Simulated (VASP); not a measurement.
# Ni3Pt in VASP: a series of runs, part 2 of 2

VASP 6.6.1. The steps go on from the part before.

## (3) Single point, PBEsol+D3(BJ), collinear spin, ferromagnetic start

File INCAR:

```
  PREC = Accurate
  ENCUT = 520
  EDIFF = 1E-6
  ISMEAR = -1
  SIGMA = 0.1
  LREAL = False
  LASPH = True
  NELM = 150
  ALGO = Normal
  ISIF = 2
  LWAVE = False
  LCHARG = False
  ISPIN = 2
  MAGMOM = 2 2 2 0
  LORBIT = 11
  LMAXMIX = 4
  GGA = PS
  IVDW = 12
  NBANDS = 32
```

File KPOINTS:

```
regular mesh
0
Gamma
  6 6 6
```

File POSCAR:

```
Ni3Pt
1.0
    3.6245700000      0.0000000000      0.0000000000
    0.0000000000      3.6245700000      0.0000000000
    0.0000000000      0.0000000000      3.6245700000
Ni Pt
3 1
Direct
    0.5000000000     -0.0137947398      0.5000000000
    0.0000000000      0.5000000000      0.5000000000
    0.5000000000      0.5000000000      0.0000000000
    0.0000000000      0.0000000000      0.0000000000
```

Potentials or basis: VASP PAW PBE potentials, release 64 (Ni, Pt).

The run is started by

```sh
cat potpaw_PBE.64/Ni/POTCAR potpaw_PBE.64/Pt/POTCAR > POTCAR
mpirun -np 1 vasp_std > vasp.out
```

OUTCAR:

```text
PREC = Accurate
   ENCUT = 520
   EDIFF = 1E-6
   ISMEAR = -1
   LREAL = False
   LASPH = True
   NELM = 150
   ISIF = 2
   ISPIN = 2
   LORBIT = 11
   GGA = PS
   IVDW = 12
 IVDW          = 12

 ion  position               nearest neighbor table
   1  0.500  0.986  0.500-   2 2.53   3 2.53   3 2.53   2 2.53   4 2.56   4 2.56   4 2.56   4 2.56
                             2 2.60   3 2.60   2 2.60   3 2.60
   2  0.000  0.500  0.500-   1 2.53   1 2.53   4 2.56   3 2.56   4 2.56   4 2.56   4 2.56   3 2.56
                             3 2.56   3 2.56   1 2.60   1 2.60
   3  0.500  0.500  0.000-   1 2.53   1 2.53   4 2.56   2 2.56   2 2.56   4 2.56   2 2.56   4 2.56
                             2 2.56   4 2.56   1 2.60   1 2.60
   4  0.000  0.000  0.000-   2 2.56   3 2.56   2 2.56   2 2.56   3 2.56   2 2.56   3 2.56   3 2.56
                             1 2.56   1 2.56   1 2.56   1 2.56

  LATTYP: Found a simple cubic cell.
 ALAT       =     3.6245700000

  Lattice vectors:

 A1 = (   3.6245700000,   0.0000000000,   0.0000000000)
 A2 = (   0.0000000000,   3.6245700000,   0.0000000000)
 A3 = (   0.0000000000,   0.0000000000,   3.6245700000)

Analysis of symmetry for initial positions (statically):
=====================================================================
 Subroutine PRICEL returns:
 Original cell was already a primitive cell.

 Routine SETGRP: Setting up the symmetry group for a
 simple cubic supercell.

 Subroutine GETGRP returns: Found  8 space group operations
 (whereof  8 operations were pure point group operations)
 out of a pool of 48 trial point group operations.

The static configuration has the point symmetry C_4v.

Analysis of symmetry for dynamics (positions and initial velocities):
=====================================================================
 Subroutine PRICEL returns:
 Original cell was already a primitive cell.

 Routine SETGRP: Setting up the symmetry group for a
 simple cubic supercell.

 Subroutine GETGRP returns: Found  8 space group operations
 (whereof  8 operations were pure point group operations)
 out of a pool of 48 trial point group operations.

The dynamic configuration has the point symmetry C_4v.

Analysis of structural, dynamic, and magnetic symmetry:
=====================================================================
 Subroutine PRICEL returns:
 Original cell was already a primitive cell.

 Routine SETGRP: Setting up the symmetry group for a
 simple cubic supercell.

 Subroutine GETGRP returns: Found  8 space group operations
 (whereof  8 operations were pure point group operations)
 out of a pool of 48 trial point group operations.

The overall configuration has the point symmetry C_4v.

 Subroutine INISYM returns: Found  8 space group operations
 (whereof  8 operations are pure point group operations),
 and found     1 'primitive' translations

----------------------------------------------------------------------------------------

                                     Primitive cell

  volume of cell :      47.6178

  direct lattice vectors                    reciprocal lattice vectors
     3.624570000  0.000000000  0.000000000     0.275894796  0.000000000  0.000000000
     0.000000000  3.624570000  0.000000000     0.000000000  0.275894796  0.000000000
     0.000000000  0.000000000  3.624570000     0.000000000  0.000000000  0.275894796
[... 88 lines left out ...]
   EDIFF  = 0.1E-05   stopping-criterion for ELM
   LREAL  =      F    real-space projection
   EDIFFG = 0.1E-04   stopping-criterion for IOM
   NSW    =      0    number of steps for IOM
   IBRION =     -1    ionic relax: 0-MD 1-quasi-New 2-CG
   NFREE  =      0    steps in history (QN), initial steepest desc. (CG)
   ISIF   =      2    stress and relaxation
   ISYM   =      2    0-nonsym 1-usesym 2-fastsym
   POTIM  = 0.5000    time-step for ionic-motion
   TEBEG  =    0.0;   TEEND  =   0.0 temperature during run
   PSTRESS=    0.0 pullay stress
   NELECT =      40.0000    total number of electrons
   NUPDOWN=      -1.0000    fix difference up-down
   EMIN   =  10.00;   EMAX   =-10.00  energy-range for DOS
   EFERMI =   0.00;   METHOD = LEGACY
   ISMEAR =    -1;   SIGMA  =   0.10  broadening in eV -4-tet -1-fermi 0-gaus
   EFERMI_NEDOS =   21; number of points for ismear=-14 and -15
   IALGO  =     38    algorithm
   IMIX   =      4    mixing-type and parameters
     AMIX     =   0.40;   BMIX     =  1.00
     AMIX_MAG =   1.60;   BMIX_MAG =  1.00
  volume/ion in A,a.u.               =      11.90        80.34
  Fermi-wavevector in a.u.,A,eV,Ry     =   1.544679  2.919021 32.463967  2.386034
  Thomas-Fermi vector in A             =   2.650166
   LORBIT       =     11    0 simple, 1 ext, 2 COOP (PROOUT), +10 PAW based schemes
   GGA     = PS    functional components
   LHFCALC =     F    Hartree Fock is set to
   AEXX    =    0.0000 exact exchange contribution
   IVDW    =    12    specifies the selected vdW correction
   LEPSILON=     F    determine dielectric tensor
   LRPA    =     F    only Hartree local field effects (RPA)
 spin polarized calculation
  energy-cutoff  :      520.00
  volume of cell :       47.62
 maximum number of plane-waves:      1328
 NGX is ok and might be reduce to    28
   NGX = 13   NGY = 13   NGZ = 13

 number of electron      40.0000051 magnetization       2.2181858

 Free energy of the ion-electron system (eV)
  ---------------------------------------------------
  ext. energy  EPLUGINS =         0.00000000
  ---------------------------------------------------
  free energy    TOTEN  =       -25.71952782 eV

  energy without entropy =      -25.50332305  energy(sigma->0) =      -25.61142544

 E-fermi :   9.8288     XC(G=0): -13.4988

 val. band max:        9.8186420279   @ k =   0.1667   0.1667   0.0000
 cond. band min:       9.8329177051   @ k =   0.3333   0.1667   0.5000
 fundamental gap:      0.0142756773
 Fermi energy:         9.8287662139

 spin component 1

 k-point     1 :       0.0000    0.0000    0.0000
  band No.  band energies     occupation
      1       0.3146      1.00000
      2       3.8140      1.00000
      3       3.8143      1.00000
      4       4.7622      1.00000
      5       4.7623      1.00000
      6       4.7623      1.00000
[... 829 lines left out ...]
     31      24.4782      0.00000
     32      25.5106      0.00000

 [... further k-points ...]

 spin component 2

 k-point     1 :       0.0000    0.0000    0.0000
  band No.  band energies     occupation
      1       0.3339      1.00000
      2       4.0173      1.00000
      3       4.0174      1.00000
      4       5.1351      1.00000
      5       5.1351      1.00000
      6       5.1353      1.00000
[... 829 lines left out ...]
     31      24.5845      0.00000
     32      25.6291      0.00000

 [... further k-points ...]

------------------------ aborting loop because EDIFF is reached ----------------------------------------

 Edisp (eV)   -1.99800

 E8    (eV) :    -1.3294

  FORCE on cell =-STRESS in cart. coord.  units (eV):
  Direction    XX          YY          ZZ          XY          YZ          ZX
  --------------------------------------------------------------------------------------
  -------------------------------------------------------------------------------------
  Total      -3.28310    -3.26367    -3.28310     0.00000     0.00000    -0.00000
  in kB    -110.46505  -109.81130  -110.46505     0.00000     0.00000    -0.00000
  external pressure =     -110.25 kB  Pullay stress =        0.00 kB

 VOLUME and BASIS-vectors are now :
 -----------------------------------------------------------------------------
  energy-cutoff  :      520.00
  volume of cell :       47.62
      direct lattice vectors                 reciprocal lattice vectors
     3.624570000  0.000000000  0.000000000     0.275894796  0.000000000  0.000000000
     0.000000000  3.624570000  0.000000000     0.000000000  0.275894796  0.000000000
     0.000000000  0.000000000  3.624570000     0.000000000  0.000000000  0.275894796

 POSITION                                       TOTAL-FORCE (eV/Angst)
 -----------------------------------------------------------------------------------
      1.81228      3.57457      1.81228        -0.000000      0.285077      0.000000
      0.00000      1.81228      1.81228         0.000000     -0.139151     -0.000000
      1.81228      1.81228      0.00000         0.000000     -0.139151     -0.000000
      0.00000      0.00000      0.00000         0.000000     -0.006776     -0.000000
 -----------------------------------------------------------------------------------
    total drift:                                0.000000     -0.000480      0.000009

  FREE ENERGIE OF THE ION-ELECTRON SYSTEM (eV)
  ---------------------------------------------------
  free  energy   TOTEN  =       -27.7175322387 eV

  energy  without entropy=      -27.5013274616  energy(sigma->0) =      -27.60942985

 total charge

# of ion       s       p       d       tot
------------------------------------------
    1        0.473   0.496   8.315   9.284
    2        0.473   0.496   8.315   9.284
    3        0.473   0.496   8.315   9.284
    4        0.740   0.674   8.054   9.468
--------------------------------------------------
tot          2.159   2.162  32.999  37.320

 magnetization (x)

# of ion       s       p       d       tot
------------------------------------------
    1       -0.003  -0.013   0.664   0.647
    2       -0.003  -0.013   0.663   0.646
    3       -0.003  -0.013   0.663   0.646
    4       -0.006  -0.024   0.328   0.298
--------------------------------------------------
tot         -0.016  -0.064   2.317   2.237
```

stdout:

```text
POSCAR found type information on POSCAR NiPt
 POSCAR found :  2 types and       4 ions
 scaLAPACK will be used
 -----------------------------------------------------------------------------
|                                                                             |
|                                                                             |
|     You enforced a specific xc type in the INCAR file but a different       |
|     I HOPE YOU KNOW WHAT YOU ARE DOING!                                     |
|                                                                             |
 -----------------------------------------------------------------------------

 LDA part: xc-table for (Slater+PW92), standard interpolation
 POSCAR, INCAR and KPOINTS ok, starting setup
 FFT: planning ... GRIDC
 FFT: planning ... GRID_SOFT
 FFT: planning ... GRID
 WAVECAR not read
 entering main loop
```

Wall time 63 s (1 thread of Intel Xeon 6975P-C (Granite Rapids), shared host); peak memory 0.24 GiB.

What came out:

```yaml
Free_energy: -27.7175 eV
Pressure: -11.0 GPa
Largest_force: 0.285 eV/Å
Net_moment: 2.22 μB per cell
Site_moments: Ni +0.65; Pt +0.30 μB
Valence_electrons_inside_the_program's_atomic_spheres: Ni 9.28; Pt 9.47
Dispersion_energy_per_atom: -0.499 eV
```

Forces in eV/Å, atoms in the order of the input:
```
Ni   0.000  0.285  0.000
Ni   0.000 -0.139  0.000
Ni   0.000 -0.139  0.000
Pt   0.000 -0.007  0.000
```

Caveat: three body term missing; the cell stands under tension; the PAW data sets were made with another functional, which shifts forces and pressure a little; spin-orbit coupling is left out, which moves the levels of the heavy elements.

## (4) Single point, PBEsol+D3(BJ), collinear spin, ferromagnetic start

File INCAR:

```
SYSTEM = Ni3Pt
  ALGO = Normal
  EDIFF = 1E-7
  ENCUT = 520
  GGA = PS
  ISIF = 2
  ISMEAR = -1
  ISPIN = 2
  IVDW = 12
  LASPH = .TRUE.
  LCHARG = .TRUE.
  LELF = .TRUE.
  LMAXMIX = 4
  LORBIT = 11
  LREAL = .FALSE.
  LVHAR = .TRUE.
  LWAVE = .FALSE.
  MAGMOM = 2 2 2 0
  NBANDS = 32
  NELM = 150
  PREC = Accurate
  SIGMA = 0.1
```

File KPOINTS:

```
k-points
0
G
  6 6 6
  0 0 0
```

POSCAR: that of step 3 with these lines changed.

```diff
@@ -8,3 +8,3 @@
 Direct
-    0.5000000000     -0.0137947398      0.5000000000
+    0.5000000000     -0.0068973699      0.5000000000
     0.0000000000      0.5000000000      0.5000000000
```

The run is started by

```sh
cat potpaw_PBE.64/Ni/POTCAR potpaw_PBE.64/Pt/POTCAR > POTCAR
mpirun -np 1 vasp_std > vasp.out
```

Wall time 64 s (1 thread of Intel Xeon 6975P-C (Granite Rapids), shared host); peak memory 0.24 GiB.

It converged, with:

```
Free energy                                           : -27.7229 eV
Pressure                                              : -11.1 GPa
Largest force                                         : 0.143 eV/Å
Net moment                                            : 2.22 μB per cell
Site moments                                          : Ni +0.65; Pt +0.30 μB
Valence electrons inside the program's atomic spheres : Ni 9.28; Pt 9.47
Dispersion energy per atom                            : -0.499 eV
```

Forces on the atoms (eV/Å):
```
Ni   0.000  0.143  0.000
Ni   0.000 -0.070  0.000
Ni   0.000 -0.070  0.000
Pt   0.000 -0.004  0.000
```

Levels at points of the mesh, in eV from the Fermi level:
Spin up:
```
           k point  band 18  band 19  band 20  band 21  band 22  band 23  band 24  band 25
(0.00, 0.00, 0.00)    -0.27     0.11     0.11     0.11     2.19     2.19     2.19     8.23
(0.50, 0.00, 0.00)    -1.36    -1.01    -0.75    -0.56     0.08     7.39     7.39     8.42
(0.00, 0.50, 0.00)    -1.36    -1.02    -0.75    -0.56     0.08     7.39     7.39     8.43
(0.50, 0.50, 0.00)    -1.40    -1.31    -1.29     0.71     0.71     1.18     2.21    10.25
(0.50, 0.00, 0.50)    -1.37    -1.31    -1.31     0.71     0.71     1.18     2.21    10.25
(0.50, 0.50, 0.50)    -0.35    -0.35    -0.34    -0.31    -0.31    -0.30    -0.30     4.47
```
Spin down:
```
           k point  band 16  band 17  band 18  band 19  band 20  band 21  band 22  band 23
(0.00, 0.00, 0.00)     0.22     0.27     0.27     0.74     0.74     0.74     2.19     2.19
(0.50, 0.00, 0.00)    -0.91    -0.86    -0.80    -0.37    -0.24     0.22     0.73     7.58
(0.00, 0.50, 0.00)    -0.90    -0.86    -0.81    -0.37    -0.24     0.22     0.73     7.59
(0.50, 0.50, 0.00)    -1.11    -0.78    -0.71    -0.69    -0.62     1.27     1.27     1.71
(0.50, 0.00, 0.50)    -1.11    -0.78    -0.69    -0.69    -0.64     1.27     1.27     1.71
(0.50, 0.50, 0.50)    -0.34     0.01     0.01     0.01     0.31     0.31     0.31     0.31
```

Caveat: three body term missing; the cell stands under tension; the PAW data sets were made with another functional, which shifts forces and pressure a little; spin-orbit coupling is left out, which moves the levels of the heavy elements.

## (5) The runs side by side

```tsv
cell	gap on the mesh (eV)	pressure (GPa)	moment (μB)	largest force (eV/Å)
as given, atomic positions A	none	-11.1	2.21	-
as given, atomic positions B	none	-11.0	2.22	0.29
as given, atomic positions C	none	-11.1	2.22	0.14
```

Alike in all rows: task single point; level PBEsol+D3(BJ); potentials or basis VASP PAW PBE potentials, release 64 (Ni, Pt); spin collinear, ferromagnetic start; k mesh 6 × 6 × 6; cutoff (eV) 520; smearing fermi-dirac 0.1 eV.

Caveats: three body term missing; the cell stands under tension; the PAW data sets were made with another functional, which shifts forces and pressure a little; spin-orbit coupling is left out, which moves the levels of the heavy elements.

Absolute energies hang on the potentials; compare differences alone.
